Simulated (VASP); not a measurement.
# K2NaCl3 (P-3m1) in VASP: single point with HSE06

Aim: the single point of K2NaCl3 with HSE06.

All numbers are computed with VASP 6.6.1; they aren't measurements. Logs are shortened: lines on timing, memory, paths and dates and some standing lists are left out, and cuts for length are marked.

## 1. The cell of the first run

Symmetry: P-3m1, No. 164, trigonal system. The conventional cell has a = 4.251 Å, b = 4.251 Å, c = 10.514 Å, α = 90.00°, β = 90.00°, γ = 120.00°. Within 4.3 Å of K (site symmetry 3m) lie 6 Cl at 3.09 Å and 3 Na at 4.18 Å and 6 K at 4.25 Å. Within 3.8 Å of Na (site symmetry -3m) lie 6 Cl at 2.88 Å. Cl (site symmetry 3m) has 3 Na at 2.88 Å and 3 K at 3.09 Å and 3 Cl at 3.88 Å within 3.9 Å. Cl (site symmetry -3m) has 6 K at 3.09 Å and 6 Cl at 4.25 Å within 4.3 Å.

## 2. Single point, HSE06

Input file POSCAR:

```
K2NaCl3
1.0
    4.2514095222      0.0000000000      0.0000000000
   -2.1257047611      3.6818286481      0.0000000000
    0.0000000000      0.0000000000     10.5135233300
K Na Cl
2 1 3
Direct
    0.3333333333      0.6666666667      0.6783655114
    0.6666666667      0.3333333333      0.3216344886
    0.0000000000      0.0000000000      0.0000000000
    0.3333333333      0.6666666667      0.1430337156
    0.6666666667      0.3333333333      0.8569662844
    0.0000000000      0.0000000000      0.5000000000
```

Input file INCAR.step1:

```
PREC = Accurate ; ENCUT = 520
EDIFF = 1E-5 ; ISMEAR = 0
SIGMA = 0.01 ; LREAL = False
LASPH = True ; NELM = 100
ALGO = Normal ; ISIF = 2
LWAVE = True ; LCHARG = False
GGA = PE ; NBANDS = 32
LUSENCCL = False
```

Input file INCAR.step2:

```
PREC = Accurate ; ENCUT = 520
EDIFF = 1E-6 ; ISMEAR = 0
SIGMA = 0.01 ; LREAL = False
LASPH = True ; NELM = 100
ALGO = Normal ; ISIF = 2
LWAVE = False ; LCHARG = False
GGA = PE ; LHFCALC = True
HFSCREEN = 0.2079 ; PRECFOCK = Fast
ISTART = 1 ; NBANDS = 32
LUSENCCL = False
```

Input file KPOINTS:

```
Automatic mesh
0
Gamma
  3 3 1
  0.25 0.25 0.25
```

Potentials or basis: VASP PAW PBE potentials, release 64 (K_sv, Na_pv, Cl).

Run with:

```
$ cat potpaw_PBE.64/K_sv/POTCAR potpaw_PBE.64/Na_pv/POTCAR potpaw_PBE.64/Cl/POTCAR > POTCAR
$ cp INCAR.step1 INCAR
$ mpirun -np 1 vasp_std > vasp.out
$ cp INCAR.step2 INCAR
$ mpirun -np 1 vasp_std > vasp.out
```

OUTCAR:

```text
PREC = Accurate
   ENCUT = 520
   EDIFF = 1E-6
   ISMEAR = 0
   LREAL = False
   LASPH = True
   NELM = 100
   ISIF = 2
   GGA = PE
   LHFCALC = True
   HFSCREEN = 0.2079
   PRECFOCK = Fast
   ISTART = 1

 ion  position               nearest neighbor table
   1  0.333  0.667  0.678-   6 3.09   6 3.09   6 3.09   5 3.09   5 3.09   5 3.09
   2  0.667  0.333  0.322-   6 3.09   6 3.09   6 3.09   4 3.09   4 3.09   4 3.09
   3  0.000  0.000  0.000-
   4  0.333  0.667  0.143-   2 3.09   2 3.09   2 3.09
   5  0.667  0.333  0.857-   1 3.09   1 3.09   1 3.09
   6  0.000  0.000  0.500-   1 3.09   2 3.09   1 3.09   2 3.09   2 3.09   1 3.09

  LATTYP: Found a hexagonal cell.
 ALAT       =     4.2514095222
 C/A-ratio  =     2.4729500358

  Lattice vectors:

 A1 = (   4.2514095222,   0.0000000000,   0.0000000000)
 A2 = (  -2.1257047611,   3.6818286481,   0.0000000000)
 A3 = (   0.0000000000,   0.0000000000,  10.5135233300)

Analysis of symmetry for initial positions (statically):
=====================================================================
 Subroutine PRICEL returns:
 Original cell was already a primitive cell.

 Routine SETGRP: Setting up the symmetry group for a
 hexagonal supercell.

 Subroutine GETGRP returns: Found 12 space group operations
 (whereof 12 operations were pure point group operations)
 out of a pool of 24 trial point group operations.

The static configuration has the point symmetry D_3d.

Analysis of symmetry for dynamics (positions and initial velocities):
=====================================================================
 Subroutine PRICEL returns:
 Original cell was already a primitive cell.

 Routine SETGRP: Setting up the symmetry group for a
 hexagonal supercell.

 Subroutine GETGRP returns: Found 12 space group operations
 (whereof 12 operations were pure point group operations)
 out of a pool of 24 trial point group operations.

The dynamic configuration has the point symmetry D_3d.

 Subroutine INISYM returns: Found 12 space group operations
 (whereof 12 operations are pure point group operations),
 and found     1 'primitive' translations

----------------------------------------------------------------------------------------

[... 91 lines left out ...]
   ISYM   =      3    0-nonsym 1-usesym 2-fastsym
   POTIM  = 0.5000    time-step for ionic-motion
   TEBEG  =    0.0;   TEEND  =   0.0 temperature during run
   PSTRESS=    0.0 pullay stress
   NELECT =      46.0000    total number of electrons
   NUPDOWN=      -1.0000    fix difference up-down
   EMIN   =  10.00;   EMAX   =-10.00  energy-range for DOS
   EFERMI =   0.00;   METHOD = LEGACY
   ISMEAR =     0;   SIGMA  =   0.01  broadening in eV -4-tet -1-fermi 0-gaus
   EFERMI_NEDOS =   21; number of points for ismear=-14 and -15
   IALGO  =     38    algorithm
   IMIX   =      1    mixing-type and parameters
     AMIX     =   0.40;   BMIX     =  1.00
     AMIX_MAG =   1.60;   BMIX_MAG =  1.00
  volume/ion in A,a.u.               =      27.43       185.09
  Fermi-wavevector in a.u.,A,eV,Ry     =   1.070399  2.022761 15.588940  1.145755
  Thomas-Fermi vector in A             =   2.206108
   LORBIT       =      0    0 simple, 1 ext, 2 COOP (PROOUT), +10 PAW based schemes
   GGA     = PE    functional components
   LHFCALC =     T    Hartree Fock is set to
   PRECFOCK=fast      Normal, Fast or Accurate (Low or Medium for compatibility)
   ENCUT4O =  -1.0   cutoff for four orbital integrals eV
   NKREDX  =     1    reduce k-point grid by
   NKREDY  =     1    reduce k-point grid by
   NKREDZ  =     1    reduce k-point grid by
   AEXX    =    0.2500 exact exchange contribution
   HFSCREEN=    0.2079 screening length (either q_TF or 0.3 A-1)
   HFSCREENC=   0.2079 screening length for correlation (either q_TF or 0.3 A-1)
   ENCUTFOCK=  -1.0 apply spherical cutoff to Coloumb kernel
   IVDW    =     0    specifies the selected vdW correction
   LEPSILON=     F    determine dielectric tensor
   LRPA    =     F    only Hartree local field effects (RPA)
 non-spin polarized calculation
 Gauss-broadening in eV      SIGMA  =   0.01
  energy-cutoff  :      520.00
  volume of cell :      164.57
 maximum number of plane-waves:      4445
  NGX = 18; NGY = 18; NGZ = 48

 number of electron      46.0000010 magnetization

 Free energy of the ion-electron system (eV)
  ---------------------------------------------------
  ext. energy  EPLUGINS =         0.00000000
  ---------------------------------------------------
  free energy    TOTEN  =       -23.48967800 eV

  energy without entropy =      -23.48967800  energy(sigma->0) =      -23.48967800

 E-fermi :  -2.3534     XC(G=0):  -6.5438

 val. band max:       -2.4110758847   @ k =   0.0833   0.0833   0.2500
 cond. band min:       4.7853314304   @ k =   0.0833   0.0833   0.2500
 fundamental gap:      7.1964073151
 Fermi energy:        -2.3533656214

 k-point     1 :       0.0833    0.0833    0.2500
  band No.  band energies     occupation
      1     -31.6176      2.00000
      2     -31.6125      2.00000
      3     -25.3091      2.00000
      4     -25.2810      2.00000
      5     -25.2795      2.00000
      6     -15.9522      2.00000
[... 304 lines left out ...]
     31       9.3027      0.00000
     32       9.4555      0.00000

------------------------ aborting loop because EDIFF is reached ----------------------------------------

  FORCE on cell =-STRESS in cart. coord.  units (eV):
  Direction    XX          YY          ZZ          XY          YZ          ZX
  --------------------------------------------------------------------------------------
  -------------------------------------------------------------------------------------
  Total        0.9292558      0.9292558      1.0221614     -0.0000000      0.0000000     -0.0000000
  in kB        9.0469270      9.0469270      9.9514248     -0.0000000      0.0000000     -0.0000000
  external PRESSURE =       9.3484263 kB  Pullay stress =       0.0000000 kB

 VOLUME and BASIS-vectors are now :
 -----------------------------------------------------------------------------
  energy-cutoff  :      520.00
  volume of cell :      164.57
      direct lattice vectors                 reciprocal lattice vectors
     4.251409522  0.000000000  0.000000000     0.235216108  0.135802083 -0.000000000
    -2.125704761  3.681828648  0.000000000     0.000000000  0.271604166  0.000000000
     0.000000000  0.000000000 10.513523330     0.000000000 -0.000000000  0.095115592

 POSITION                                       TOTAL-FORCE (eV/Angst)
 -----------------------------------------------------------------------------------
     -0.00000      2.45455      7.13201        -0.000000      0.000000     -0.002529
      2.12570      1.22728      3.38151         0.000000      0.000000      0.002529
      0.00000      0.00000      0.00000        -0.000000      0.000000     -0.000000
     -0.00000      2.45455      1.50379         0.000000     -0.000000     -0.008469
      2.12570      1.22728      9.00974        -0.000000      0.000000      0.008469
      0.00000      0.00000      5.25676        -0.000000      0.000000     -0.000000
 -----------------------------------------------------------------------------------
    total drift:                                0.000000      0.000000      0.000000

  FREE ENERGIE OF THE ION-ELECTRON SYSTEM (eV)
  ---------------------------------------------------
  free  energy   TOTEN  =       -23.4896779997 eV

  energy  without entropy=      -23.4896779997  energy(sigma->0) =      -23.48967800
```

It took 23 min on 1 × NVIDIA H100 80GB with 1 thread of AMD EPYC 7R13 (Zen 3), shared host; peak memory 1.3 GiB.

What came out:

* Free energy: -23.4897 eV
* Pressure: 0.9 GPa
* Largest force: 0.008 eV/Å
* Band gap on the k mesh: 7.20 eV

Forces in eV/Å, atoms in the order of the input:
```
K    0.000  0.000 -0.003
K    0.000  0.000  0.003
Na   0.000  0.000  0.000
Cl   0.000  0.000 -0.008
Cl   0.000  0.000  0.008
Cl   0.000  0.000  0.000
```

Levels at points of the mesh, in eV from the valence-band top:
| k point | band 20 | band 21 | band 22 | band 23 | band 24 | band 25 | band 26 | band 27 |
| --- | --- | --- | --- | --- | --- | --- | --- | --- |
| (0.08, 0.08, 0.25) | -0.20 | -0.17 | -0.05 | 0.00 | 7.20 | 8.22 | 9.01 | 9.35 |

Caveat: the PAW data sets were made with another functional, which shifts forces and pressure a little; a shifted mesh leaves out Γ, where band edges can lie. A k mesh can miss the band edges.
